Tungsten's valence band has a peak that photoemission places about 4.7 eV below the Fermi level and that a PBE density of states places at 4.95 eV. This is the largest of three misses, and the three do not all have the same sign. The measured values come from "Lifetime effects and satellites in the photoelectron spectrum of tungsten metal" (2021, arXiv:2109.04761), where a sputtered polycrystalline foil was studied with soft and hard X-rays. Features II, III and IV are set here beside the three main maxima of the computed curve.

| quantity | unit | measured | PBE at the PBEsol cell: value, miss |
| --- | --- | --- | --- |
| Valence band peak II (broadened DOS) | eV | ≈2.0 | 2.14, +0.14 |
| Valence band peak III (broadened DOS) | eV | ≈3.2 | 3.14, −0.064 |
| Valence band peak IV (broadened DOS) | eV | ≈4.7 | 4.95, +0.25 |
| CPU time of the runs behind the values | min |  | 0.84 (Xeon 8488C) |

The first suspect is the zero of energy. The spectra are referred to the observed Fermi edge and the calculation to its own Fermi level, so an error in either would move all three peaks together. Peak III, however, comes out slightly too shallow while II and IV come out too deep. The distance from III to IV does not depend on the zero at all: it is 1.81 eV computed and 1.5 eV measured. The disagreement therefore lies in the shape of the band or in the way the peaks were read.

How far can the measured positions be trusted? They are stated as approximate and without an error. The paper also cites an earlier photoemission study with 2.3, 3.2 and 4.8 eV for the same features and regards the match as close. The computed 2.14 eV for II falls between the two measurements, so that miss is not resolved. Peak III agrees with both. Peak IV is too deep against either, by 0.25 or 0.15 eV, and is the only miss that needs a cause.

The sample offers little help. The positions are nearly identical at the two photon energies, although the harder X-rays probe about three times deeper, which speaks against a surface effect. Leftover oxygen would add intensity roughly 5 to 7 eV down and pull the measured peak deeper, the wrong direction for this miss.

The calculation was done with VASP in two steps.

The input:

```
=== INCAR.step1 ===
PREC     = Accurate       # precision mode
ENCUT    = 520            # plane-wave cutoff, eV
EDIFF    = 1E-6           # SCF threshold, eV
ISMEAR   = 1              # smearing method
SIGMA    = 0.1            # smearing width, eV
LREAL    = F              # projectors in reciprocal space
LASPH    = T              # aspherical terms in the spheres
NELM     = 80             # most SCF steps
ALGO     = Normal         # electronic algorithm
ISIF     = 2              # what is computed and relaxed
LWAVE    = F              # write WAVECAR
LCHARG   = T              # write CHGCAR
LMAXMIX  = 4              # l up to which the mixer works
GGA      = PE             # functional
NBANDS   = 13             # bands
KPAR     = 4
=== INCAR.step2 ===
PREC     = Accurate       # precision mode
ENCUT    = 520            # plane-wave cutoff, eV
EDIFF    = 1E-6           # SCF threshold, eV
ISMEAR   = -5             # smearing method
SIGMA    = 0.1            # smearing width, eV
LREAL    = F              # projectors in reciprocal space
LASPH    = T              # aspherical terms in the spheres
NELM     = 80             # most SCF steps
ALGO     = Normal         # electronic algorithm
ISIF     = 2              # what is computed and relaxed
LWAVE    = F              # write WAVECAR
LCHARG   = F              # write CHGCAR
LMAXMIX  = 4              # l up to which the mixer works
GGA      = PE             # functional
LORBIT   = 11             # projections on sites
NBANDS   = 13             # bands
KPAR     = 4
NEDOS    = 2001           # points of the DOS
ICHARG   = 11             # starting density
=== KPOINTS.step1 ===
Automatic mesh
0
Gamma
  16 16 16
=== KPOINTS.step2 ===
Automatic mesh
0
Gamma
  24 24 24
=== POSCAR ===
W
1.0
   -1.5776066425      1.5776066425      1.5776066425
    1.5776066425     -1.5776066425      1.5776066425
    1.5776066425      1.5776066425     -1.5776066425
  W
     1
Direct
     0.0000000000000000    0.0000000000000000    0.0000000000000000
=== PAW datasets ===
W_sv (PBE set)
```

Launched with:

```
cp INCAR.step1 INCAR
cp KPOINTS.step1 KPOINTS
mpirun -np 4 vasp_std > vasp.out
cp INCAR.step2 INCAR
cp KPOINTS.step2 KPOINTS
mpirun -np 4 vasp_std > vasp.out
```

Output ([...] marks what is left out):

```
--- OSZICAR ---
N       E                     dE             d eps       ncg     rms          rms(c)
[...]
DAV:   6    -0.129416567667E+02   -0.10410E-05   -0.10402E-05 11988   0.314E-02
DAV:   7    -0.129416567848E+02   -0.18124E-07   -0.18925E-07  7954   0.418E-03
   1 F= -.12941657E+02 E0= -.12941657E+02  d E =0.000000E+00
--- OUTCAR ---
The static configuration has the point symmetry O_h .
 Subroutine INISYM returns: Found 48 space group operations
 Found    413 irreducible k-points:
   k-points           NKPTS =    413   k-points in BZ     NKDIM =    413   number of bands    NBANDS=     13
[...]
 Fermi energy:        11.6188365781
[...]
[total density of states near the Fermi level, from vasprun.xml: E (eV), states/eV per cell]
    11.4184    0.3670
    11.4710    0.3648
    11.5235    0.3760
    11.5760    0.3886
    11.6285    0.3992
    11.6810    0.4253
    11.7336    0.4710
    11.7861    0.5265
    11.8386    0.6241
```

Time: 15 s of wall time (50 s of CPU time) on 4 MPI ranks of Intel Xeon Platinum 8488C (Sapphire Rapids), shared host; peak memory 0.2 GiB.

The first step converges the charge density on a 16×16×16 mesh. The second keeps that density fixed (`ICHARG = 11`) and evaluates the bands on a 24×24×24 mesh with the tetrahedron method (`ISMEAR = -5`). The line `Fermi energy: 11.6188365781` gives the zero from which the peak depths are counted. The printed density of states has a step of about 0.05 eV, so the miss of peak III is hardly more than one step.

One decisive setting is absent from the input, because it was applied afterwards: the curve was smoothed with a Gaussian of 0.94 eV full width. That is meant to imitate X-ray photoemission, but these spectra are much sharper. The paper derives resolutions of 350 meV for soft and 266 meV for hard X-rays from the Fermi edge. At that sharpness it finds a feature V at about 5.5 eV, a shoulder on IV only 0.8 eV away. A Gaussian wider than this separation will tend to merge the two into one maximum lying between them, and 4.95 eV does lie between 4.7 and 5.5 eV. The computed peak is also the weakest of the three, at 67 % of the highest, and so is easily displaced by a neighbour. The same density of states read without this wide Gaussian has its maxima at 2.04, 3.31 and 4.82 eV. The smoothing thus accounts for about 0.13 eV of the 0.25 eV by which IV is too deep, and about 0.12 eV remains, or 0.02 eV against the earlier 4.8 eV. The distance from III to IV drops to 1.51 eV, in line with the measured 1.5 eV.

The second candidate is PBE itself. Kohn–Sham levels are not removal energies, and the paper describes the overestimated band widths of metals in density functional theory as a well-known problem; its own G0W0 calculation gives a narrower band than its plane-wave PBE. A stretched band would put IV too deep. It should also push III deeper. The smoothed curve does not show this, but there the Gaussian has pulled III from 3.31 to 3.14 eV. Without it all three peaks lie too deep, by 0.04, 0.11 and 0.12 eV. That pattern would fit a slightly stretched band or a small common shift, though misses this small against approximate readings prove neither; against the earlier 2.3, 3.2 and 4.8 eV they become −0.26, +0.11 and +0.02 eV, with no such pattern. Band runs at the same cell show how much the functional matters: a level at N lies 3.66 eV down in both LDA and PBE but 3.84 eV down in r2SCAN, which would probably place the peaks deeper still.

The paper's own PBE results bear on this too. It reports that theory matches the positions of IV and V well and struggles with the band shape there. Those curves were broadened to match the experiment and weighted by cross-sections, with the 6p weight fitted to the spectrum. The computed positions are shown only as curves, without numbers, and belong to a slightly larger cell, so a miss of one or two tenths of an eV could go unnoticed. Still, they suggest that the functional used here need not misplace IV badly once the broadening is suitable.

The cell differs as well. The run uses the PBEsol lattice constant, 3.155 Å, against 3.165 Å in the database entry from which the relaxation started, close to the usual room-temperature value as recalled. A compressed lattice widens a d band, here by less than 0.1 eV on general grounds. The paper's plane-wave PBE used 3.184 Å, which should narrow its band somewhat further, yet its tests found the projected density of states insensitive to the lattice parameter. The cell is thus minor beside the tabled 0.25 eV, but it could supply a fair part of the 0.12 eV left without the wide Gaussian.

Spin-orbit coupling is missing from this run and is strong in a 5d metal. A separate PBE band run that includes it splits the threefold level 1.29 eV below the Fermi level at Γ into levels at 1.01 and 1.52 eV, and the one 3.03 eV down at P into 2.88 and 3.43 eV. Summed over the whole zone much of this averages out, and the paper found little influence on its density of states. It did find a strong effect of k-point sampling, but under so wide a Gaussian the 24×24×24 mesh should be adequate.

Two differences between a density of states and a spectrum remain. Cross-sections weight 5d, 6s and 6p states unequally, which can shift a maximum composed of two features, although the near-identical positions at both photon energies suggest a small effect. The finite lifetime of the hole probably also broadens the deeper features: the paper's GW+C calculation reproduces the shapes of IV and V better, and from this the authors infer that lifetime broadening matters there. Some broadening beyond the instrument's is thus justified around IV, but not so much that V disappears, since the experiment shows it.

The levels used here are modest: PBEsol gives the lattice and PBE an inexpensive first map of the band. GW, which the paper applied, is a far more expensive step towards true removal energies. A much cheaper check comes first: the existing density of states should be smoothed again with a width of 0.3 to 0.4 eV. The third maximum should then fall near the 4.82 eV found without the wide Gaussian, and a shoulder near 5.5 eV would confirm that the smoothing had merged IV with V. The remaining 0.1 eV or so is small for a position stated only as approximate, and is compatible with the good match of positions that the paper reports for its own suitably broadened PBE curves; the band width given by PBE and the slightly small cell are candidates for it.
